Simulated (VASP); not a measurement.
# Ta7P8 (a cell with a defect) in VASP: further runs

Runs on Ta7P8 (a cell with a defect). Level: PBE. Tasks: single point.

All numbers are computed with VASP 6.6.1; they aren't measurements. Logs are shortened: lines on timing, memory, paths and dates and some standing lists are left out, and cuts for length are marked.

### 1 The crystal as given

The cell holds a defect, 15 atoms: a = 6.599 Å, b = 6.599 Å, c = 6.106 Å, α = 74.33°, β = 74.33°, γ = 90.00°.

### 2 Single point, PBE

Input file INCAR:

```
  PREC = Accurate
  ENCUT = 520
  EDIFF = 1E-6
  ISMEAR = -1
  SIGMA = 0.1
  LREAL = F
  LASPH = T
  NELM = 60
  ALGO = Normal
  ISIF = 2
  LWAVE = F
  LCHARG = F
  GGA = PE
  NBANDS = 72
```

Input file KPOINTS:

```
Automatic mesh
0
Gamma
  2 2 3
```

Input file POSCAR:

```
Ta7P8
1.0
    0.0000000000      6.5991400000      0.0000000000
    6.5991400000      0.0000000000      0.0000000000
    1.6497850000      1.6497850000     -5.6429580000
Ta P
7 8
Direct
   -0.0274169932     -0.0306321091      0.0962759248
    0.3510553956      0.1043959824      0.5856983164
   -0.0302539027      0.4844039164      0.0912608246
    0.3505778898      0.6042730683      0.5871755558
    0.4773949494     -0.0200125916      0.0951456665
    0.4835049351      0.4718193216      0.0893281502
    0.8518594245      0.6023576713      0.5879441243
    0.2596928884      0.2655722908     -0.0732621083
    0.1434775464      0.3907018817      0.4201672244
    0.2727185267      0.7723457508     -0.0761224875
    0.1390379941      0.9018157197      0.4280756653
    0.7787211994      0.2681345169     -0.0899482151
    0.6416901068      0.3872636209      0.4297870018
    0.7679130747      0.7773829451     -0.0938163991
    0.6434149527      0.9008418295      0.4293090610
```

Potentials or basis: VASP PAW PBE potentials, release 64 (Ta_pv, P).

Command:

```bash
> cat potpaw_PBE.64/Ta_pv/POTCAR potpaw_PBE.64/P/POTCAR > POTCAR
> mpirun -np 1 vasp_std > vasp.out
```

OUTCAR:

```text
PREC = Accurate
   ENCUT = 520
   EDIFF = 1E-6
   ISMEAR = -1
   LREAL = F
   LASPH = T
   NELM = 60
   ISIF = 2
   GGA = PE

 ion  position               nearest neighbor table
   1  0.973  0.969  0.096-  15 2.48  11 2.49   8 2.52  10 2.52  12 2.53  14 2.53   7 3.21   3 3.21
                             5 3.27   2 3.32   5 3.33   3 3.39
   2  0.351  0.104  0.586-  11 2.47  13 2.47  15 2.48   9 2.49  10 2.51   8 2.52   5 3.21   6 3.23
                             4 3.30   4 3.30   1 3.32   5 3.33
   3  0.970  0.484  0.091-  13 2.50   9 2.51  14 2.53  12 2.54  10 2.55   8 2.55   1 3.21   6 3.21
                             7 3.23   7 3.26   4 3.30   6 3.39   1 3.39
   4  0.351  0.604  0.587-  10 2.53  13 2.53   9 2.53  11 2.54  15 2.54   8 2.55   5 3.24   6 3.28
                             7 3.29   2 3.30   2 3.30   3 3.30   6 3.31   7 3.31
   5  0.477  0.980  0.095-  15 2.50  10 2.52  11 2.52   8 2.53  14 2.54  12 2.54   2 3.21   6 3.24
                             4 3.24   1 3.27   2 3.33   1 3.33   6 3.36
   6  0.484  0.472  0.089-  13 2.50   9 2.52  12 2.54  14 2.55   8 2.56  10 2.56   3 3.21   2 3.23
                             5 3.24   7 3.25   4 3.28   4 3.31   5 3.36   3 3.39
   7  0.852  0.602  0.588-  14 2.46  12 2.47  13 2.52  15 2.53  11 2.53   9 2.53   1 3.21   3 3.23
                             6 3.25   3 3.26   4 3.29   4 3.31
   8  0.260  0.266  0.927-   1 2.52   2 2.52   5 2.53   4 2.55   3 2.55   6 2.56
   9  0.143  0.391  0.420-   2 2.49   3 2.51   6 2.52   7 2.53   4 2.53
  10  0.273  0.772  0.924-   2 2.51   5 2.52   1 2.52   4 2.53   3 2.55   6 2.56
  11  0.139  0.902  0.428-   2 2.47   1 2.49   5 2.52   7 2.53   4 2.54
  12  0.779  0.268  0.910-   7 2.47   1 2.53   6 2.54   3 2.54   5 2.54
  13  0.642  0.387  0.430-   2 2.47   3 2.50   6 2.50   7 2.52   4 2.53
  14  0.768  0.777  0.906-   7 2.46   1 2.53   3 2.53   5 2.54   6 2.55
  15  0.643  0.901  0.429-   2 2.48   1 2.48   5 2.50   7 2.53   4 2.54

  LATTYP: Found a base centered monoclinic cell.
 ALAT       =     9.3325932880
 B/A-ratio  =     1.0000000000
 C/A-ratio  =     0.6542952935
 COS(beta)  =    -0.3820904758

  Lattice vectors:

 A1 = (   0.0000000000,  -6.5991400000,   0.0000000000)
 A2 = (  -6.5991400000,   0.0000000000,   0.0000000000)
 A3 = (   1.6497850000,   1.6497850000,  -5.6429580000)

Analysis of symmetry for initial positions (statically):
=====================================================================
 Subroutine PRICEL returns:
 Original cell was already a primitive cell.

 Routine SETGRP: Setting up the symmetry group for a
 base centered monoclinic supercell.

 Subroutine GETGRP returns: Found  1 space group operations
 (whereof  1 operations were pure point group operations)
 out of a pool of  4 trial point group operations.

The static configuration has the point symmetry C_1 .

Analysis of symmetry for dynamics (positions and initial velocities):
[... 145 lines left out ...]
   GGA     = PE    functional components
   LHFCALC =     F    Hartree Fock is set to
   AEXX    =    0.0000 exact exchange contribution
   IVDW    =     0    specifies the selected vdW correction
   LEPSILON=     F    determine dielectric tensor
   LRPA    =     F    only Hartree local field effects (RPA)
 non-spin polarized calculation
  energy-cutoff  :      520.00
  volume of cell :      245.74
 maximum number of plane-waves:      6629
 NGX is ok and might be reduce to    50
   NGX = 25   NGY = 25   NGZ = 23

 number of electron     116.9999997 magnetization

 Free energy of the ion-electron system (eV)
  ---------------------------------------------------
  ext. energy  EPLUGINS =         0.00000000
  ---------------------------------------------------
  free energy    TOTEN  =      -136.73067212 eV

  energy without entropy =     -136.51236898  energy(sigma->0) =     -136.62152055

 E-fermi :   7.1007     XC(G=0): -11.8031

 val. band max:        7.0704082959   @ k =   0.5000   0.0000   0.3333
 cond. band min:       7.1382354503   @ k =   0.0000   0.5000  -0.0000
 fundamental gap:      0.0678271543
 Fermi energy:         7.1007116821

 k-point     1 :       0.0000    0.0000    0.0000
  band No.  band energies     occupation
      1     -27.4821      2.00000
      2     -27.4410      2.00000
      3     -27.4119      2.00000
      4     -27.4044      2.00000
      5     -27.3633      2.00000
      6     -27.3237      2.00000
[... 573 lines left out ...]
     69      10.1114      0.00000
     70      10.1966      0.00000
 [bands above 70 left out]

------------------------ aborting loop because EDIFF is reached ----------------------------------------

  FORCE on cell =-STRESS in cart. coord.  units (eV):
  Direction    XX          YY          ZZ          XY          YZ          ZX
  --------------------------------------------------------------------------------------
  -------------------------------------------------------------------------------------
  Total        7.6507925      8.2153678      5.5025115      0.6460294      0.1949572     -0.5273101
  in kB       49.8810405     53.5619147     35.8748458      4.2119319      1.2710669     -3.4379156
  external PRESSURE =      46.4392670 kB  Pullay stress =       0.0000000 kB

 VOLUME and BASIS-vectors are now :
 -----------------------------------------------------------------------------
  energy-cutoff  :      520.00
  volume of cell :      245.74
      direct lattice vectors                 reciprocal lattice vectors
     0.000000000  6.599140000  0.000000000     0.000000000  0.151534897  0.044303006
     6.599140000  0.000000000  0.000000000     0.151534897  0.000000000  0.044303006
     1.649785000  1.649785000 -5.642958000     0.000000000  0.000000000 -0.177212022

 POSITION                                       TOTAL-FORCE (eV/Angst)
 -----------------------------------------------------------------------------------
      6.55583      6.57705     -0.54328         0.005074     -0.003565      0.005166
      1.65520      3.28294     -3.30507         0.004147     -0.000818     -0.005545
      3.34721      6.55005     -0.51498        -0.004787     -0.007236      0.002118
      4.95640      3.28223     -3.31341         0.002262      0.008106      0.000094
      6.62404      3.30737     -0.53690         0.002043      0.000691     -0.002184
      3.26097      3.33809     -0.50407        -0.002390     -0.001732     -0.000041
      4.94502      6.59152     -3.31774        -0.001258     -0.002700     -0.000622
      3.28147      3.24267     -5.22954         0.001208     -0.000121      0.002497
      3.27148      1.64001     -2.37099        -0.000828      0.000730     -0.003387
      6.62102      3.32391     -5.21340        -0.001533      0.001513      0.002550
      6.65744      1.62376     -2.41561        -0.003865     -0.004652      0.000163
      3.27085      6.64028     -5.13538        -0.003875     -0.000403     -0.003898
      3.26466      4.94366     -2.42527         0.002006      0.003511      0.003428
      6.62507      6.56257     -5.11356         0.000895     -0.000833      0.002809
      6.65305      4.95425     -2.42257         0.000903      0.007509     -0.003148
 -----------------------------------------------------------------------------------
    total drift:                                0.000080      0.000119     -0.000488

  FREE ENERGIE OF THE ION-ELECTRON SYSTEM (eV)
  ---------------------------------------------------
  free  energy   TOTEN  =      -136.7306721250 eV

  energy  without entropy=     -136.5123689817  energy(sigma->0) =     -136.62152055
```

OSZICAR:

```text
N       E                     dE             d eps       ncg     rms          rms(c)
DAV:   1     0.102209513781E+04    0.10221E+04   -0.59216E+04  1152   0.158E+03
DAV:   2    -0.754253501509E+02   -0.10975E+04   -0.10648E+04  1296   0.434E+02
DAV:   3    -0.142778929057E+03   -0.67354E+02   -0.65686E+02  1440   0.926E+01
DAV:   4    -0.144481723614E+03   -0.17028E+01   -0.16868E+01  1376   0.145E+01
DAV:   5    -0.144527016667E+03   -0.45293E-01   -0.45215E-01  1384   0.226E+00    0.475E+01
DAV:   6    -0.137213200668E+03    0.73138E+01   -0.28564E+01  1408   0.181E+01    0.217E+01
DAV:   7    -0.136821592831E+03    0.39161E+00   -0.27953E+00  1448   0.643E+00    0.756E+00
DAV:   8    -0.136778363486E+03    0.43229E-01   -0.10521E+00  1456   0.515E+00    0.204E+00
DAV:   9    -0.136731195696E+03    0.47168E-01   -0.27499E-01  1448   0.218E+00    0.680E-01
DAV:  10    -0.136730663190E+03    0.53251E-03   -0.23173E-02  1392   0.707E-01    0.473E-01
DAV:  11    -0.136730513280E+03    0.14991E-03   -0.39696E-03  1408   0.349E-01    0.280E-01
DAV:  12    -0.136730640112E+03   -0.12683E-03   -0.11544E-03  1424   0.167E-01    0.834E-02
DAV:  13    -0.136730665306E+03   -0.25194E-04   -0.26622E-04  1432   0.927E-02    0.393E-02
DAV:  14    -0.136730669964E+03   -0.46580E-05   -0.68252E-05  1432   0.441E-02    0.245E-02
DAV:  15    -0.136730670563E+03   -0.59945E-06   -0.14590E-05  1408   0.203E-02    0.121E-02
DAV:  16    -0.136730671771E+03   -0.12082E-05   -0.32325E-06  1104   0.916E-03    0.452E-03
DAV:  17    -0.136730672125E+03   -0.35377E-06   -0.66286E-07   768   0.459E-03
   1 F= -.13673067E+03 E0= -.13662152E+03  d E =-.218303E+00
```

stdout:

```text
POSCAR found type information on POSCAR TaP
 POSCAR found :  2 types and      15 ions
 scaLAPACK will be used
 LDA part: xc-table for (Slater+PW92), standard interpolation
 POSCAR, INCAR and KPOINTS ok, starting setup
 FFT: planning ... GRIDC
 FFT: planning ... GRID_SOFT
 FFT: planning ... GRID
 WAVECAR not read
 entering main loop
```

It took 2.2 min on 1 thread of Intel Xeon 6975P-C (Granite Rapids), shared host; peak memory 0.37 GiB.

What came out:

```
Free energy            : -136.7307 eV
Pressure               : 4.6 GPa
Largest force          : 0.009 eV/Å
Band gap on the k mesh : none (metal or under the smearing width)
```

Forces on the atoms (eV/Å):
```
Ta   0.005 -0.004  0.005
Ta   0.004 -0.001 -0.006
Ta  -0.005 -0.007  0.002
Ta   0.002  0.008  0.000
Ta   0.002  0.001 -0.002
Ta  -0.002 -0.002  0.000
Ta  -0.001 -0.003 -0.001
P    0.001  0.000  0.002
P   -0.001  0.001 -0.003
P   -0.002  0.002  0.003
P   -0.004 -0.005  0.000
P   -0.004  0.000 -0.004
P    0.002  0.004  0.003
P    0.001 -0.001  0.003
P    0.001  0.008 -0.003
```

Stress tensor (GPa, compression positive):
```
 4.99  0.42 -0.34
 0.42  5.36  0.13
-0.34  0.13  3.59
```

Caveat: the k mesh is coarse (spacing up to 0.50 Å⁻¹), so the values aren't converged. Spin-orbit coupling is left out, which matters for the levels of Ta.

(Continued in part 2 of 2.)
